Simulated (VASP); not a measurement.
# SrTe (Fm-3m) in VASP: relaxation of cell and atoms with r2SCAN

Aim: the relaxation of cell and atoms of SrTe with r2SCAN.

Everything below comes from runs of VASP 6.6.1. Logs are shortened: lines on timing, memory, paths and dates and some standing lists are left out, and cuts for length are marked.

## (1) The cell of the first run

Symmetry: Fm-3m, No. 225, cubic system. Conventional cell: a = 6.712 Å, b = 6.712 Å, c = 6.712 Å, α = 90.00°, β = 90.00°, γ = 90.00°. Sr (site symmetry m-3m) has 6 Te at 3.36 Å within 4.4 Å. Te (site symmetry m-3m) has 6 Sr at 3.36 Å within 4.4 Å.

## (2) Relaxation of cell and atoms, r2SCAN

The input, POSCAR:

```
SrTe
1.0
    0.0000000000      3.3558353000      3.3558353000
    3.3558353000      0.0000000000      3.3558353000
    3.3558353000      3.3558353000      0.0000000000
Sr Te
1 1
Direct
    0.0000000000      0.0000000000      0.0000000000
    0.5000000000      0.5000000000      0.5000000000
```

The input, INCAR.step1:

```
SYSTEM = SrTe
PREC     = Accurate       ! precision mode
ENCUT    = 550            ! plane-wave cutoff, eV
ISMEAR   = -1             ! smearing method
SIGMA    = 0.01           ! smearing width, eV
LREAL    = .False.        ! projectors in reciprocal space
LASPH    = .True.         ! aspherical terms in the spheres
NELM     = 120            ! most SCF steps
GGA      = PE             ! functional
ALGO     = Normal         ! electronic algorithm
EDIFF    = 1E-5           ! SCF threshold, eV
LWAVE    = .True.         ! write WAVECAR
LCHARG   = .False.        ! write CHGCAR
GGA_COMPAT= .False.      
IBRION   = 2              ! ionic algorithm
ISIF     = 3              ! what is computed and relaxed
EDIFFG   = -0.005         ! ionic threshold
NELMIN   = 4            
NSW      = 100            ! ionic steps
```

The input, INCAR.step2:

```
SYSTEM = SrTe
PREC     = Accurate       ! precision mode
ENCUT    = 550            ! plane-wave cutoff, eV
EDIFF    = 1E-7           ! SCF threshold, eV
ISMEAR   = -1             ! smearing method
SIGMA    = 0.01           ! smearing width, eV
LREAL    = .False.        ! projectors in reciprocal space
LASPH    = .True.         ! aspherical terms in the spheres
NELM     = 120            ! most SCF steps
ALGO     = Normal         ! electronic algorithm
ISIF     = 3              ! what is computed and relaxed
LWAVE    = .False.        ! write WAVECAR
LCHARG   = .False.        ! write CHGCAR
METAGGA  = R2SCAN         ! meta-GGA
LMIXTAU  = .True.       
IBRION   = 2              ! ionic algorithm
NSW      = 80             ! ionic steps
EDIFFG   = -0.01          ! ionic threshold
ISTART   = 1            
GGA_COMPAT= .False.      
NELMIN   = 4
```

The input, KPOINTS:

```
regular mesh
0
Gamma
  7 7 7
  0 0 0
```

Potentials or basis: VASP PAW PBE potentials, release 64 (Sr_sv, Te).

Run with:

```console
> cat potpaw_PBE.64/Sr_sv/POTCAR potpaw_PBE.64/Te/POTCAR > POTCAR
> cp INCAR.step1 INCAR
> mpirun -np 1 vasp_std > vasp.out
> cp INCAR.step2 INCAR
> mpirun -np 1 vasp_std > vasp.out
```

OUTCAR:

```text
SYSTEM = SrTe
   PREC = Accurate
   ENCUT = 550
   EDIFF = 1E-7
   ISMEAR = -1
   LREAL = .False.
   LASPH = .True.
   NELM = 120
   ISIF = 3
   METAGGA = R2SCAN
   IBRION = 2
   NSW = 80
   EDIFFG = -0.01
   ISTART = 1
   NELMIN = 4

 ion  position               nearest neighbor table
   1  0.000  0.000  0.000-   2 3.36   2 3.36   2 3.36   2 3.36   2 3.36   2 3.36
   2  0.500  0.500  0.500-   1 3.36   1 3.36   1 3.36   1 3.36   1 3.36   1 3.36

  LATTYP: Found a face centered cubic cell.
 ALAT       =     6.7116706000

  Lattice vectors:

 A1 = (   0.0000000000,   3.3558353000,   3.3558353000)
 A2 = (   3.3558353000,   0.0000000000,   3.3558353000)
 A3 = (   3.3558353000,   3.3558353000,   0.0000000000)

Analysis of symmetry for initial positions (statically):
=====================================================================
 Subroutine PRICEL returns:
 Original cell was already a primitive cell.

 Routine SETGRP: Setting up the symmetry group for a
 face centered cubic supercell.

 Subroutine GETGRP returns: Found 48 space group operations
 (whereof 48 operations were pure point group operations)
 out of a pool of 48 trial point group operations.

The static configuration has the point symmetry O_h .

Analysis of symmetry for dynamics (positions and initial velocities):
=====================================================================
 Subroutine PRICEL returns:
 Original cell was already a primitive cell.

 Routine SETGRP: Setting up the symmetry group for a
 face centered cubic supercell.

 Subroutine GETGRP returns: Found 48 space group operations
 (whereof 48 operations were pure point group operations)
 out of a pool of 48 trial point group operations.

The dynamic configuration has the point symmetry O_h .

 Subroutine INISYM returns: Found 48 space group operations
 (whereof 48 operations are pure point group operations),
 and found     1 'primitive' translations

----------------------------------------------------------------------------------------

                                     Primitive cell

  volume of cell :      75.5844

  direct lattice vectors                    reciprocal lattice vectors
     0.000000000  3.355835300  3.355835300    -0.148994201  0.148994201  0.148994201
     3.355835300  0.000000000  3.355835300     0.148994201 -0.148994201  0.148994201
     3.355835300  3.355835300  0.000000000     0.148994201  0.148994201 -0.148994201

  length of vectors
     4.745867794  4.745867794  4.745867794     0.258065527  0.258065527  0.258065527

  position of ions in fractional coordinates (direct lattice)
     0.000000000  0.000000000  0.000000000
     0.500000000  0.500000000  0.500000000

  ion indices of the primitive-cell ions
   primitive index   ion index
                 1           1
                 2           2

----------------------------------------------------------------------------------------

 KPOINTS: regular mesh

Automatic generation of k-mesh.
 Grid dimensions read from file:
 generate k-points for:    7    7    7

 Generating k-lattice:

  Cartesian coordinates                     Fractional coordinates (reciprocal lattice)
    -0.021284886  0.021284886  0.021284886     0.142857143  0.000000000  0.000000000
     0.021284886 -0.021284886  0.021284886     0.000000000  0.142857143  0.000000000
     0.021284886  0.021284886 -0.021284886     0.000000000  0.000000000  0.142857143

  Length of vectors
     0.036866504  0.036866504  0.036866504

  Shift w.r.t. Gamma in fractional coordinates (k-lattice)
     0.000000000  0.000000000  0.000000000

 Subroutine IBZKPT returns following result:
 ===========================================

 Found     20 irreducible k-points:

 Following reciprocal coordinates:
            Coordinates               Weight
  0.000000  0.000000  0.000000      1.000000
  0.142857  0.000000  0.000000      8.000000
  0.285714  0.000000  0.000000      8.000000
  0.428571  0.000000  0.000000      8.000000
  0.142857  0.142857  0.000000      6.000000
  0.285714  0.142857  0.000000     24.000000
[... 12 lines left out ...]
 -0.428571  0.428571  0.142857     24.000000
 -0.285714  0.428571  0.142857     24.000000
   k-points           NKPTS =     20   k-points in BZ     NKDIM =     20   number of bands    NBANDS=     12
   number of dos      NEDOS =    301   number of ions     NIONS =      2
   total plane-waves  NPLWV =  46656
   dimension x,y,z NGX =    36 NGY =   36 NGZ =   36
   dimension x,y,z NGXF=    72 NGYF=   72 NGZF=   72
   ions per type =               1   1
   NGX,Y,Z   is equivalent  to a cutoff of  12.61, 12.61, 12.61 a.u.
   NGXF,Y,Z  is equivalent  to a cutoff of  25.22, 25.22, 25.22 a.u.
 SYSTEM =  SrTe
   PREC   = accura    normal or accurate (medium, high low for compatibility)
   ISTART =      1    job   : 0-new  1-cont  2-samecut
   ICHARG =      0    charge: 1-file 2-atom 10-const
   ISPIN  =      1    spin polarized calculation?
   LNONCOLLINEAR =      F non collinear calculations
   LSORBIT =      F    spin-orbit coupling
   LASPH  =      T    aspherical Exc in radial PAW
   ENCUT  =  550.0 eV  40.42 Ry    6.36 a.u.   9.08  9.08  9.08*2*pi/ulx,y,z
   NELM   =    120;   NELMIN=  4; NELMDL=  0     # of ELM steps
   EDIFF  = 0.1E-06   stopping-criterion for ELM
   LREAL  =      F    real-space projection
   EDIFFG = -.1E-01   stopping-criterion for IOM
   NSW    =     80    number of steps for IOM
   IBRION =      2    ionic relax: 0-MD 1-quasi-New 2-CG
   NFREE  =      1    steps in history (QN), initial steepest desc. (CG)
   ISIF   =      3    stress and relaxation
   ISYM   =      2    0-nonsym 1-usesym 2-fastsym
   POTIM  = 0.5000    time-step for ionic-motion
   TEBEG  =    0.0;   TEEND  =   0.0 temperature during run
   PSTRESS=    0.0 pullay stress
   NELECT =      16.0000    total number of electrons
   NUPDOWN=      -1.0000    fix difference up-down
   EMIN   =  10.00;   EMAX   =-10.00  energy-range for DOS
   EFERMI =   0.00;   METHOD = LEGACY
   ISMEAR =    -1;   SIGMA  =   0.01  broadening in eV -4-tet -1-fermi 0-gaus
   EFERMI_NEDOS =   21; number of points for ismear=-14 and -15
   IALGO  =     38    algorithm
   IMIX   =      4    mixing-type and parameters
     AMIX     =   0.40;   BMIX     =  1.00
     AMIX_MAG =   1.60;   BMIX_MAG =  1.00
  volume/ion in A,a.u.               =      37.79       255.03
  Fermi-wavevector in a.u.,A,eV,Ry     =   0.975673  1.843754 12.951894  0.951937
  Thomas-Fermi vector in A             =   2.106231
   LORBIT       =      0    0 simple, 1 ext, 2 COOP (PROOUT), +10 PAW based schemes
   METAGGA = R2SCAN    functional components
   LHFCALC =     F    Hartree Fock is set to
   AEXX    =    0.0000 exact exchange contribution
   IVDW    =     0    specifies the selected vdW correction
   LEPSILON=     F    determine dielectric tensor
   LRPA    =     F    only Hartree local field effects (RPA)
 conjugate gradient relaxation of ions
 non-spin polarized calculation
  energy-cutoff  :      550.00
  volume of cell :       75.58
 maximum number of plane-waves:      2229
   NGX = 19   NGY = 19   NGZ = 19

 number of electron      16.0000000 magnetization

 Free energy of the ion-electron system (eV)
  ---------------------------------------------------
  ext. energy  EPLUGINS =         0.00000000
  ---------------------------------------------------
  free energy    TOTEN  =       -44.59740922 eV

  energy without entropy =      -44.59740922  energy(sigma->0) =      -44.59740922

 E-fermi :   2.6687     XC(G=0):  -8.7934

 val. band max:        2.4683133883   @ k =   0.0000   0.0000   0.0000
 cond. band min:       4.6731109423   @ k =   0.4286   0.4286   0.0000
 fundamental gap:      2.2047975540
 Fermi energy:         2.6686916879

 k-point     1 :       0.0000    0.0000    0.0000
  band No.  band energies     occupation
      1     -33.4844      2.00000
      2     -14.8467      2.00000
      3     -14.8467      2.00000
      4     -14.8467      2.00000
      5      -7.7304      2.00000
      6       2.4683      2.00000
      7       2.4683      2.00000
      8       2.4683      2.00000
      9       5.9740      0.00000
     10       6.2114      0.00000
     11       6.2114      0.00000
     12       6.2114      0.00000

 k-point     2 :       0.1429    0.0000    0.0000
  band No.  band energies     occupation
      1     -33.4837      2.00000
      2     -14.8689      2.00000
      3     -14.8476      2.00000
      4     -14.8476      2.00000
      5      -7.6226      2.00000
      6       1.7067      2.00000
      7       2.2058      2.00000
      8       2.2058      2.00000
      9       6.1318      0.00000
     10       6.4827      0.00000
     11       6.4827      0.00000
     12       6.9846      0.00000

 k-point     3 :       0.2857    0.0000    0.0000
  band No.  band energies     occupation
      1     -33.4821      2.00000
      2     -14.9177      2.00000
      3     -14.8496      2.00000
      4     -14.8496      2.00000
      5      -7.3658      2.00000
      6       0.5448      2.00000
      7       1.7439      2.00000
      8       1.7439      2.00000
      9       6.2661      0.00000
     10       7.1668      0.00000
     11       7.1668      0.00000
     12       8.4846      0.00000
[... 226 lines left out ...]
 k-point    19 :      -0.4286    0.4286    0.1429
  band No.  band energies     occupation
      1     -33.4794      2.00000
      2     -14.9169      2.00000
      3     -14.8844      2.00000
      4     -14.8770      2.00000
      5      -7.2193      2.00000
      6       0.5336      2.00000
      7       1.3349      2.00000
      8       1.3570      2.00000
      9       5.5542      0.00000
     10       7.4930      0.00000
     11       8.2699      0.00000
     12       8.6973      0.00000

 k-point    20 :      -0.2857    0.4286    0.1429
  band No.  band energies     occupation
      1     -33.4793      2.00000
      2     -14.9065      2.00000
      3     -14.9031      2.00000
      4     -14.8739      2.00000
      5      -7.1761      2.00000
      6       0.7060      2.00000
      7       0.8351      2.00000
      8       1.2933      2.00000
      9       6.4076      0.00000
     10       7.3875      0.00000
     11       7.7524      0.00000
     12       8.7785      0.00000

------------------------ aborting loop because EDIFF is reached ----------------------------------------

  FORCE on cell =-STRESS in cart. coord.  units (eV):
  Direction    XX          YY          ZZ          XY          YZ          ZX
  --------------------------------------------------------------------------------------
  -------------------------------------------------------------------------------------
  Total        0.0025407      0.0025407      0.0025407     -0.0000000     -0.0000000      0.0000000
  in kB        0.0538559      0.0538559      0.0538559     -0.0000000     -0.0000000      0.0000000
  external PRESSURE =       0.0538559 kB  Pullay stress =       0.0000000 kB

 VOLUME and BASIS-vectors are now :
 -----------------------------------------------------------------------------
  energy-cutoff  :      550.00
  volume of cell :       75.58
      direct lattice vectors                 reciprocal lattice vectors
     0.000000000  3.355835300  3.355835300    -0.148994201  0.148994201  0.148994201
     3.355835300  0.000000000  3.355835300     0.148994201 -0.148994201  0.148994201
     3.355835300  3.355835300  0.000000000     0.148994201  0.148994201 -0.148994201

 POSITION                                       TOTAL-FORCE (eV/Angst)
 -----------------------------------------------------------------------------------
      0.00000      0.00000      0.00000         0.000000      0.000000      0.000000
      3.35584      3.35584      3.35584        -0.000000     -0.000000     -0.000000
 -----------------------------------------------------------------------------------
    total drift:                                0.000000      0.000000      0.000000

  FREE ENERGIE OF THE ION-ELECTRON SYSTEM (eV)
  ---------------------------------------------------
  free  energy   TOTEN  =       -44.5974092208 eV

  energy  without entropy=      -44.5974092207  energy(sigma->0) =      -44.59740922

 reached required accuracy - stopping structural energy minimisation
```

Run time: 1.9 min. Hardware: 1 thread of Intel Xeon 6975P-C (Granite Rapids), shared host; peak memory 0.22 GiB.

What came out:

```
Free energy             : -44.5974 eV
Pressure after relaxing : 0.0 GPa
Band gap on the k mesh  : 2.20 eV (least direct gap 2.93 eV)
```

Final structure:
```
Sr Te
1.0
     0.00000    3.35584    3.35584
     3.35584    0.00000    3.35584
     3.35584    3.35584    0.00000
Sr Te
1 1
Direct
  0.00000 0.00000 0.00000
  0.50000 0.50000 0.50000
```

Levels at points of the mesh, in eV from the valence-band top:
```tsv
k point	band 6	band 7	band 8	band 9	band 10	band 11
(0.00, 0.00, 0.00)	0.00	0.00	0.00	3.51	3.74	3.74
```

Caveat: the relaxation stopped at its first step, so nothing moved; the PAW data sets were made with another functional, which shifts forces and pressure a little; spin-orbit coupling is left out, which moves the levels of the heavy elements; an odd mesh through Γ misses points on the zone boundary, where band edges can lie.
